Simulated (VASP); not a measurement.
# K2NiO2 (I4/mmm) in VASP: electric field gradients with PBEsol

Aim: the electric field gradients of K2NiO2 with PBEsol.

Everything below comes from runs of VASP 6.6.1. Logs are shortened: lines on timing, memory, paths and dates and some standing lists are left out, and cuts for length are marked.

## Step 1: The cell of the first run

The structure is tetragonal, space group I4/mmm (No. 139). The conventional cell has a = 3.953 Å, b = 3.953 Å, c = 12.838 Å, α = 90.00°, β = 90.00°, γ = 90.00°. Ni (site symmetry 4/mmm) has 2 O at 1.71 Å within 2.3 Å. Within 3.7 Å of K (site symmetry 4mm) lie 5 O at 2.71 to 2.81 Å and 4 Ni at 3.44 Å and 4 K at 3.69 Å. Within 2.3 Å of O (site symmetry 4mm) lie 1 Ni at 1.71 Å.

## Step 2: Electric field gradients, PBEsol, collinear spin, ferromagnetic start

Input file INCAR:

```
PREC     = Accurate       # precision mode
ENCUT    = 520            # plane-wave cutoff, eV
EDIFF    = 1E-8           # SCF threshold, eV
ISMEAR   = -1             # smearing method
SIGMA    = 0.02           # smearing width, eV
LREAL    = False          # projectors in reciprocal space
LASPH    = True           # aspherical terms in the spheres
NELM     = 150            # most SCF steps
ALGO     = Normal         # electronic algorithm
ISIF     = 2              # what is computed and relaxed
LWAVE    = False          # write WAVECAR
LCHARG   = False          # write CHGCAR
ISPIN    = 2              # spin polarisation
MAGMOM   = 1.3 1.3 0 0 0 0 0 0 0 0 # initial moments
LORBIT   = 11             # projections on sites
LMAXMIX  = 4              # l up to which the mixer works
GGA      = PS             # functional
LEFG     = True         
NBANDS   = 55             # bands
KPAR     = 4
```

Input file KPOINTS:

```
Automatic mesh
0
Gamma
  3 6 6
```

Input file POSCAR:

```
K2NiO2
1.0
    0.0000000000     -7.9056000000      0.0000000000
    3.9528000000      0.0000000000      0.0000000000
   -1.9764000000      1.9764000000      6.4192000000
Ni K O
2 4 4
Direct
    0.0000000000      0.0000000000      0.0000000000
    0.5000000000      0.0000000000      0.0000000000
    0.1718484684      0.3436965415      0.6873930830
    0.6718484684      0.3436965415      0.6873930830
    0.3281515316      0.6563034585      0.3126069170
    0.8281515316      0.6563034585      0.3126069170
    0.0664452937      0.1328905702      0.2657811403
    0.5664452937      0.1328905702      0.2657811403
    0.4335547063      0.8671094298      0.7342188597
    0.9335547063      0.8671094298      0.7342188597
```

Potentials or basis: VASP PAW PBE potentials, release 64 (Ni, K_sv, O).

Launch:

```
cat potpaw_PBE.64/Ni/POTCAR potpaw_PBE.64/K_sv/POTCAR potpaw_PBE.64/O/POTCAR > POTCAR
mpirun -np 4 vasp_std > vasp.out
```

OUTCAR:

```text
PREC = Accurate
   ENCUT = 520
   EDIFF = 1E-8
   ISMEAR = -1
   LREAL = False
   LASPH = True
   NELM = 150
   ISIF = 2
   ISPIN = 2
   LORBIT = 11
   GGA = PS

 ion  position               nearest neighbor table
   1  0.000  0.000  0.000-   7 1.71  10 1.71   5 3.44   4 3.44   5 3.44   4 3.44   3 3.44   6 3.44
                             3 3.44   6 3.44
   2  0.500  0.000  0.000-   8 1.71   9 1.71   6 3.44   3 3.44   6 3.44   3 3.44   5 3.44   4 3.44
                             5 3.44   4 3.44
   3  0.172  0.344  0.687-   7 2.71   9 2.81   9 2.81  10 2.81  10 2.81   2 3.44   2 3.44   1 3.44
                             1 3.44   5 3.69   5 3.69   6 3.69   6 3.69
   4  0.672  0.344  0.687-   8 2.71  10 2.81  10 2.81   9 2.81   9 2.81   1 3.44   1 3.44   2 3.44
                             2 3.44   6 3.69   6 3.69   5 3.69   5 3.69
   5  0.328  0.656  0.313-   9 2.71   7 2.81   7 2.81   8 2.81   8 2.81   1 3.44   1 3.44   2 3.44
                             2 3.44   3 3.69   3 3.69   4 3.69   4 3.69
   6  0.828  0.656  0.313-  10 2.71   8 2.81   8 2.81   7 2.81   7 2.81   2 3.44   2 3.44   1 3.44
                             1 3.44   4 3.69   4 3.69   3 3.69   3 3.69
   7  0.066  0.133  0.266-   1 1.71   3 2.71   5 2.81   5 2.81   6 2.81   6 2.81
   8  0.566  0.133  0.266-   2 1.71   4 2.71   6 2.81   6 2.81   5 2.81   5 2.81
   9  0.434  0.867  0.734-   2 1.71   5 2.71   3 2.81   3 2.81   4 2.81   4 2.81
  10  0.934  0.867  0.734-   1 1.71   6 2.71   4 2.81   4 2.81   3 2.81   3 2.81

  LATTYP: Found a base centered monoclinic cell.
 ALAT       =    13.4331359853
 B/A-ratio  =     0.2942574246
 C/A-ratio  =     0.5885148493
 COS(beta)  =    -0.2942574246

  Lattice vectors:

 A1 = (   1.9764000000,   1.9764000000,   6.4192000000)
 A2 = (  -1.9764000000,   1.9764000000,   6.4192000000)
 A3 = (   0.0000000000,  -7.9056000000,   0.0000000000)

Analysis of symmetry for initial positions (statically):
=====================================================================
 Subroutine PRICEL returns following result:

  LATTYP: Found a body centered tetragonal cell.
 ALAT       =     3.9528000000
 C/A-ratio  =     3.2479255211
[... 12 lines left out ...]
 Subroutine GETGRP returns: Found  4 space group operations
 (whereof  4 operations were pure point group operations)
 out of a pool of  4 trial point group operations.

The static configuration has the point symmetry C_2h.

Analysis of symmetry for dynamics (positions and initial velocities):
=====================================================================
 Subroutine PRICEL returns following result:

  LATTYP: Found a body centered tetragonal cell.
 ALAT       =     3.9528000000
 C/A-ratio  =     3.2479255211
[... 12 lines left out ...]
 Subroutine GETGRP returns: Found  4 space group operations
 (whereof  4 operations were pure point group operations)
 out of a pool of  4 trial point group operations.

The dynamic configuration has the point symmetry C_2h.

Analysis of structural, dynamic, and magnetic symmetry:
=====================================================================
 Subroutine PRICEL returns following result:

  LATTYP: Found a body centered tetragonal cell.
 ALAT       =     3.9528000000
 C/A-ratio  =     3.2479255211
[... 12 lines left out ...]
 Subroutine GETGRP returns: Found  4 space group operations
 (whereof  4 operations were pure point group operations)
 out of a pool of  4 trial point group operations.

The overall configuration has the point symmetry C_2h.

 Subroutine INISYM returns: Found  4 space group operations
 (whereof  4 operations are pure point group operations),
 and found     2 'primitive' translations

----------------------------------------------------------------------------------------

                                     Primitive cell

  volume of cell :     100.2976

  direct lattice vectors                    reciprocal lattice vectors
    -1.976400000 -1.976400000 -6.419200000     0.000000000 -0.252985226 -0.077891326
     1.976400000  1.976400000 -6.419200000     0.252985226  0.000000000 -0.077891326
     1.976400000 -1.976400000  6.419200000     0.252985226 -0.252985226  0.000000000

[... 171 lines left out ...]
      6     -16.7649      1.00000
[... 1309 lines left out ...]
     51       7.5788      0.00000
     52       8.1791      0.00000

 [... further k-points ...]

 spin component 2

 k-point     1 :       0.0000    0.0000    0.0000
  band No.  band energies     occupation
      1     -28.3848      1.00000
      2     -28.3355      1.00000
      3     -28.3298      1.00000
      4     -28.3139      1.00000
      5     -16.2790      1.00000
      6     -16.1898      1.00000
[... 1309 lines left out ...]
     51       7.6432      0.00000
     52       8.2134      0.00000

 [... further k-points ...]

 [bands above 52 left out]

------------------------ aborting loop because EDIFF is reached ----------------------------------------

  FORCE on cell =-STRESS in cart. coord.  units (eV):
  Direction    XX          YY          ZZ          XY          YZ          ZX
  --------------------------------------------------------------------------------------
  -------------------------------------------------------------------------------------
  Total       -1.0680056     -1.0680047     -4.7297667      0.0000000     -0.0008402      0.0000000
  in kB       -8.5302844     -8.5302773    -37.7771960      0.0000000     -0.0067112      0.0000000
  external PRESSURE =     -18.2792526 kB  Pullay stress =       0.0000000 kB

 VOLUME and BASIS-vectors are now :
 -----------------------------------------------------------------------------
  energy-cutoff  :      520.00
  volume of cell :      200.60
      direct lattice vectors                 reciprocal lattice vectors
     0.000000000 -7.905600000  0.000000000     0.000000000 -0.126492613  0.038945663
     3.952800000  0.000000000  0.000000000     0.252985226  0.000000000  0.077891326
    -1.976400000  1.976400000  6.419200000     0.000000000  0.000000000  0.155782652

 POSITION                                       TOTAL-FORCE (eV/Angst)
 -----------------------------------------------------------------------------------
      0.00000      0.00000      0.00000         0.000000     -0.000000      0.000000
      0.00000     -3.95280      0.00000         0.000000     -0.000000      0.000000
      0.00000     -0.00000      4.41251         0.000000      0.000016      0.136873
      0.00000     -3.95280      4.41251         0.000000      0.000016      0.136873
      1.97640     -1.97640      2.00669        -0.000000     -0.000016     -0.136873
      1.97640     -5.92920      2.00669        -0.000000     -0.000016     -0.136873
      0.00000     -0.00000      1.70610         0.000000      0.000005     -0.488637
      0.00000     -3.95280      1.70610         0.000000      0.000005     -0.488637
      1.97640     -1.97640      4.71310        -0.000000     -0.000005      0.488637
      1.97640     -5.92920      4.71310        -0.000000     -0.000005      0.488637
 -----------------------------------------------------------------------------------
    total drift:                                0.000000     -0.000000     -0.000000

  FREE ENERGIE OF THE ION-ELECTRON SYSTEM (eV)
  ---------------------------------------------------
  free  energy   TOTEN  =       -48.9718484359 eV

  energy  without entropy=      -48.9718484295  energy(sigma->0) =      -48.97184843

 Electric field gradients (V/A^2)
---------------------------------------------------------------------
 ion       V_xx      V_yy      V_zz      V_xy      V_xz      V_yz
---------------------------------------------------------------------
   1      -9.858    -9.858    19.715     0.000     0.001    -0.001
   2      -9.858    -9.858    19.715     0.000     0.001    -0.001
   3      -5.005    -5.005    10.010    -0.000    -0.000     0.000
   4      -5.005    -5.005    10.010    -0.000    -0.000     0.000
   5      -5.005    -5.005    10.010    -0.000    -0.000     0.000
   6      -5.005    -5.005    10.010    -0.000    -0.000     0.000
   7       9.517     9.517   -19.035    -0.000    -0.000     0.000
   8       9.517     9.517   -19.035    -0.000    -0.000     0.000
   9       9.517     9.517   -19.035    -0.000    -0.000     0.000
  10       9.517     9.517   -19.035    -0.000    -0.000     0.000
---------------------------------------------------------------------

 Electric field gradients after diagonalization (V/A^2)
 (convention: |V_zz| > |V_xx| > |V_yy|)
----------------------------------------------------------------------
 ion       V_xx      V_yy      V_zz     asymmetry (V_yy - V_xx)/ V_zz
----------------------------------------------------------------------
   1      -9.858    -9.858    19.715       0.000
   2      -9.858    -9.858    19.715       0.000
   3      -5.005    -5.005    10.010       0.000
   4      -5.005    -5.005    10.010       0.000
   5      -5.005    -5.005    10.010       0.000
   6      -5.005    -5.005    10.010       0.000
   7       9.518     9.517   -19.035       0.000
   8       9.518     9.517   -19.035       0.000
   9       9.518     9.517   -19.035       0.000
  10       9.518     9.517   -19.035       0.000
----------------------------------------------------------------------

           NMR quadrupolar parameters

 Cq : quadrupolar parameter    Cq=e*Q*V_zz/h
 eta: asymmetry parameters     (V_yy - V_xx)/ V_zz
 Q  : nuclear electric quadrupole moment in mb (millibarn)
----------------------------------------------------------------------
 ion       Cq(MHz)       eta       Q (mb)
----------------------------------------------------------------------
   1       0.048       0.000       1.000
   2       0.048       0.000       1.000
   3       0.024       0.000       1.000
   4       0.024       0.000       1.000
   5       0.024       0.000       1.000
   6       0.024       0.000       1.000
   7      -0.046       0.000       1.000
   8      -0.046       0.000       1.000
   9      -0.046       0.000       1.000
  10      -0.046       0.000       1.000
----------------------------------------------------------------------

 total charge

# of ion       s       p       d       tot
------------------------------------------
    1        0.617   0.589   8.213   9.419
    2        0.617   0.589   8.213   9.419
    3        1.959   5.571   0.035   7.565
    4        1.959   5.571   0.035   7.565
    5        1.959   5.571   0.035   7.565
    6        1.959   5.571   0.035   7.565
    7        1.563   3.358   0.000   4.921
    8        1.563   3.358   0.000   4.921
    9        1.563   3.358   0.000   4.921
   10        1.563   3.358   0.000   4.921
--------------------------------------------------
tot         15.321  36.895  16.568  68.783

 magnetization (x)

# of ion       s       p       d       tot
------------------------------------------
    1       -0.007  -0.013   1.234   1.214
    2       -0.007  -0.013   1.234   1.214
    3       -0.000   0.001   0.001   0.003
    4       -0.000   0.001   0.001   0.003
    5       -0.000   0.001   0.001   0.003
    6       -0.000   0.001   0.001   0.003
    7        0.004   0.320   0.000   0.324
    8        0.004   0.320   0.000   0.324
    9        0.004   0.320   0.000   0.324
   10        0.004   0.320   0.000   0.324
--------------------------------------------------
tot          0.002   1.259   2.471   3.732
```

It took 8 min on 4 MPI ranks of AMD EPYC 7R43 (Zen 3), shared host; peak memory 0.71 GiB.

What came out:

| Quantity | Value |
| --- | --- |
| Free energy | -48.9718 eV |
| Pressure | -1.8 GPa |
| Largest force | 0.489 eV/Å |
| Band gap on the k mesh | 0.64 eV |
| Net moment | 4.00 μB per cell |
| Site moments | Ni +1.21; K +0.00; O +0.32 μB |
| Largest electric field gradient by atom | Ni +19.7; K +10.0; O -19.0 V/Å² |
| Valence electrons inside the program's atomic spheres | Ni 9.42; K 7.57; O 4.92 |

Forces on the atoms (eV/Å):
```
Ni   0.000  0.000  0.000
Ni   0.000  0.000  0.000
K    0.000  0.000  0.137
K    0.000  0.000  0.137
K    0.000  0.000 -0.137
K    0.000  0.000 -0.137
O    0.000  0.000 -0.489
O    0.000  0.000 -0.489
O    0.000  0.000  0.489
O    0.000  0.000  0.489
```

Stress tensor (GPa, compression positive):
```
-0.85  0.00  0.00
 0.00 -0.85  0.00
 0.00  0.00 -3.78
```

Electric field gradients, principal values (V/Å²):
| atom | least | middle | greatest (by size) |
| --- | --- | --- | --- |
| 1 Ni | -9.858 | -9.858 | 19.715 |
| 2 Ni | -9.858 | -9.858 | 19.715 |
| 3 K | -5.005 | -5.005 | 10.010 |
| 4 K | -5.005 | -5.005 | 10.010 |
| 5 K | -5.005 | -5.005 | 10.010 |
| 6 K | -5.005 | -5.005 | 10.010 |
| 7 O | 9.517 | 9.518 | -19.035 |
| 8 O | 9.517 | 9.518 | -19.035 |
| 9 O | 9.517 | 9.518 | -19.035 |
| 10 O | 9.517 | 9.518 | -19.035 |

Caveat: without QUAD_EFG the Cq values of the log hold for a quadrupole moment of 1 mb, not for the nuclei; the PAW data sets were made with another functional, which shifts forces and pressure a little.
